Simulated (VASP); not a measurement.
# SnS: how cutoff and mesh change the relaxed cell, part 2 of 2

How far does the relaxed cell of SnS depend on cutoff and k mesh? The starting structure is a computed structure from the Materials Project. The first relaxation on each setting starts from this cell expanded by 3 % in volume.

VASP 6.6.1.

Results so far: reference 23.05 Å³ an atom; a cutoff of 260 eV 22.76 Å³ an atom; a 3×3×3 mesh 23.22 Å³ an atom.

## Step 5: Relaxation with a cutoff of 600 eV

Level of this step: PBEsol; plane waves and PAW (Sn_d, S) (VASP).

Against step 2 the input has ENCUT = 600. This run starts from the cell of an earlier relaxation, which isn't shown; the restart sets up the plane waves anew.

Input file INCAR:

```
SYSTEM = SnS
PREC = Accurate
ENCUT = 600
EDIFF = 1E-06
NELM = 100
ISMEAR = 0
SIGMA = 0.03
LREAL = .FALSE.
ALGO = Normal
GGA = PS
NBANDS = 26
LORBIT = 11
LWAVE = .FALSE.
LCHARG = .FALSE.
KPAR = 4
IBRION = 2
NSW = 50
ISIF = 3
EDIFFG = -0.004
```

Input file POSCAR:

```
SnS
1.0
    2.0202889268     -5.6548928711      0.0000000000
    2.0202889268      5.6548928711      0.0000000000
    0.0000000000      0.0000000000      4.0412112257
Sn S
2 2
Direct
    0.1234797998      0.8765202002      0.7500000000
    0.8765202002      0.1234797998      0.2500000000
    0.3522986140      0.6477013860      0.7500000000
    0.6477013860      0.3522986140      0.2500000000
```

Input file KPOINTS:

```
Automatic mesh
0
Gamma
6 6 6
0 0 0
```

Potentials, in the order of the species: Sn_d and S (PBE family, release 64).

On the command line:

```console
$ mpirun -np 4 vasp_std
```

Output:

```text
[... set-up lines as in an earlier step ...]
 entering main loop
       N       E                     dE             d eps       ncg     rms          rms(c)
DAV:   1     0.379890895084E+03    0.37989E+03   -0.21254E+04  2718   0.226E+03
DAV:   2     0.340792861364E+02   -0.34581E+03   -0.33948E+03  2736   0.522E+02
DAV:   3    -0.171866334622E+02   -0.51266E+02   -0.50140E+02  3348   0.171E+02
DAV:   4    -0.196386584758E+02   -0.24520E+01   -0.24391E+01  3186   0.381E+01
[...]
DAV:  11    -0.191544820427E+02   -0.11925E-04   -0.72055E-05  4030   0.617E-02    0.141E-02
DAV:  12    -0.191544807687E+02    0.12740E-05   -0.90026E-06  2752   0.189E-02    0.419E-03
DAV:  13    -0.191544808449E+02   -0.76215E-07   -0.14961E-06  1706   0.105E-02
   1 F= -.19154481E+02 E0= -.19154481E+02  d E =-.191545E+02
[...]
N       E                     dE             d eps       ncg     rms          rms(c)
DAV:   1    -0.191545704188E+02   -0.89650E-04   -0.24377E-03  3302   0.579E-01    0.546E-02
DAV:   2    -0.191545021348E+02    0.68284E-04   -0.17764E-04  3380   0.163E-01    0.248E-02
DAV:   3    -0.191544834947E+02    0.18640E-04   -0.57816E-05  3476   0.943E-02    0.633E-03
DAV:   4    -0.191544838614E+02   -0.36673E-06   -0.47463E-06  2646   0.164E-02
   2 F= -.19154484E+02 E0= -.19154484E+02  d E =-.301652E-05
 trial-energy change:   -0.000003  1 .order   -0.000004   -0.000012    0.000004
 step:   0.7478(harm=  0.7478)  dis= 0.00014  next Energy=   -19.154485 (dE=-0.450E-05)
[...]
N       E                     dE             d eps       ncg     rms          rms(c)
DAV:   1    -0.191544897875E+02   -0.62928E-05   -0.15939E-04  3312   0.149E-01    0.142E-02
DAV:   2    -0.191544860161E+02    0.37714E-05   -0.11914E-05  2966   0.425E-02    0.655E-03
DAV:   3    -0.191544848651E+02    0.11510E-05   -0.36656E-06  2320   0.243E-02    0.137E-03
DAV:   4    -0.191544846079E+02    0.25717E-06   -0.43493E-07  1442   0.549E-03
   3 F= -.19154485E+02 E0= -.19154485E+02  d E =-.376302E-05
[...]
reached required accuracy - stopping structural energy minimisation
```

The job ended after 61 s (4 MPI ranks of AMD EPYC 7R43, shared host; peak memory 1.2 GiB; 4 min of CPU time).

Parts of OUTCAR (step 5):

```text
  Total       -0.0007855      0.0040001      0.0064918      0.0000000     -0.0000000      0.0000000
  in kB       -0.0136344      0.0694319      0.1126817      0.0000000     -0.0000000      0.0000000
  external PRESSURE =       0.0561597 kB  Pullay stress =       0.0000000 kB

 POSITION                                       TOTAL-FORCE (eV/Angst)
 -----------------------------------------------------------------------------------
      2.01983      4.25838      3.03054         0.000000      0.002752     -0.000000
      2.01983     -4.25838      1.01018         0.000000     -0.002752      0.000000
      2.01983      1.67030      3.03054         0.000000     -0.003222      0.000000
      2.01983     -1.67030      1.01018         0.000000      0.003222     -0.000000
 -----------------------------------------------------------------------------------
    total drift:                                0.000000     -0.000000      0.000000

  FREE ENERGIE OF THE ION-ELECTRON SYSTEM (eV)
  ---------------------------------------------------
  free  energy   TOTEN  =       -19.1544846079 eV

  energy  without entropy=      -19.1544845074  energy(sigma->0) =      -19.15448456

[... 2 parts as in an earlier step ...]

[... 2 further parts left out ...]
[key lines of the parts left out:]
E-fermi :   6.8882
```

With a cutoff of 600 eV the cell ends at 23.076 Å³ an atom, +0.09 % from the reference.

## Step 6: Relaxation with an 8×8×8 mesh

Against step 2 the input has an 8×8×8 mesh. This run starts from the cell of an earlier relaxation, which isn't shown; the restart sets up the plane waves anew.

INCAR, as its differences from that of step 5:

```diff
@@ -2,3 +2,3 @@
 PREC = Accurate
-ENCUT = 600
+ENCUT = 450
 EDIFF = 1E-06
```

Input file POSCAR:

```
SnS
1.0
    2.0193515752     -5.6464788492      0.0000000000
    2.0193515752      5.6464788492      0.0000000000
    0.0000000000      0.0000000000      4.0401151853
Sn S
2 2
Direct
    0.1231793136      0.8768206864      0.7500000000
    0.8768206864      0.1231793136      0.2500000000
    0.3523520261      0.6476479739      0.7500000000
    0.6476479739      0.3523520261      0.2500000000
```

Input file KPOINTS:

```
Automatic mesh
0
Gamma
8 8 8
0 0 0
```

On the command line:

```console
$ mpirun -np 4 vasp_std
```

Output:

```text
[... set-up lines as in an earlier step ...]
 entering main loop
       N       E                     dE             d eps       ncg     rms          rms(c)
DAV:   1     0.340821191814E+03    0.34082E+03   -0.18406E+04  5550   0.191E+03
DAV:   2     0.254850847503E+02   -0.31534E+03   -0.30895E+03  5612   0.462E+02
DAV:   3    -0.177905806378E+02   -0.43276E+02   -0.42441E+02  6864   0.156E+02
DAV:   4    -0.196516712330E+02   -0.18611E+01   -0.18539E+01  6368   0.341E+01
[...]
DAV:  11    -0.191549876142E+02   -0.12601E-04   -0.86718E-05  8168   0.671E-02    0.140E-02
DAV:  12    -0.191549857715E+02    0.18428E-05   -0.11631E-05  5878   0.222E-02    0.450E-03
DAV:  13    -0.191549858543E+02   -0.82843E-07   -0.17929E-06  3866   0.112E-02
   1 F= -.19154986E+02 E0= -.19154986E+02  d E =-.191550E+02
[...]
reached required accuracy - stopping structural energy minimisation
```

Wall time 56 s (4 MPI ranks); peak memory 1.2 GiB.

From OUTCAR (step 6):

```text
  Total        0.0137428      0.0143458     -0.0025693      0.0000000      0.0000000      0.0000000
  in kB        0.2389855      0.2494729     -0.0446803      0.0000000      0.0000000      0.0000000
  external PRESSURE =       0.1479260 kB  Pullay stress =       0.0000000 kB

 POSITION                                       TOTAL-FORCE (eV/Angst)
 -----------------------------------------------------------------------------------
      2.01935      4.25542      3.03009         0.000000      0.001775      0.000000
      2.01935     -4.25542      1.01003         0.000000     -0.001775      0.000000
      2.01935      1.66738      3.03009         0.000000     -0.002829     -0.000000
      2.01935     -1.66738      1.01003         0.000000      0.002829     -0.000000
 -----------------------------------------------------------------------------------
    total drift:                                0.000000     -0.000000     -0.000000

  FREE ENERGIE OF THE ION-ELECTRON SYSTEM (eV)
  ---------------------------------------------------
  free  energy   TOTEN  =       -19.1549858543 eV

  energy  without entropy=      -19.1549858487  energy(sigma->0) =      -19.15498585

[... 1 part as in an earlier step ...]

[... 3 further parts left out ...]
[key lines of the parts left out:]
E-fermi :   6.9003
```

With an 8×8×8 mesh the cell ends at 23.033 Å³ an atom, -0.09 % from the reference.

## Step 7: All runs side by side

```
               run  volume (Å³/atom)  change (%)  pressure left (GPa)  core minutes
         reference            23.055           -                 0.01          32.1
a cutoff of 260 eV            22.755        -1.3                 0.01          18.7
      a 3×3×3 mesh            23.219        0.71                 0.02          7.73
a cutoff of 600 eV            23.076        0.09                 0.01          48.2
     an 8×8×8 mesh            23.033       -0.09                 0.01          63.7
```

Core minutes are wall time times ranks, summed over the relaxations behind a row (those for a bulk modulus apart), on shared hosts.

## Step 8: Summary of results

- volume of the reference: 23.05 Å³/atom
- volume against the reference, a cutoff of 260 eV: -1.30 %
- volume against the reference, a 3×3×3 mesh: +0.71 %
- volume against the reference, a cutoff of 600 eV: +0.09 %
- volume against the reference, an 8×8×8 mesh: -0.09 %

In words: The volume moves most with a cutoff of 260 eV: -1.30 % against the reference (450 eV, 6×6×6 mesh). On finer settings it changes by +0.09 % with a cutoff of 600 eV and -0.09 % with an 8×8×8 mesh. The axes move most with a 3×3×3 mesh: a by -1.0 %, b by +1.0 % and c by +0.7 %, which partly cancels in the volume. A cell that shrinks at the lower cutoff is the usual mark of Pulay stress, the error that a plane-wave basis makes when it is kept while the volume changes. Further runs on this material are not shown.

[Lines on the potential files, build, host, timing and source positions are cut from VASP's logs without a mark.]

[Logs are printed without paths, hosts, clocks, repeated set-up lines and the standing remarks that a program may print on its own settings, such as how far it seeks lower states.]

[Hosts, paths, dates, database ids (printed as entryN), source tags and the programs' standing remarks are cut or masked in the printed files.]
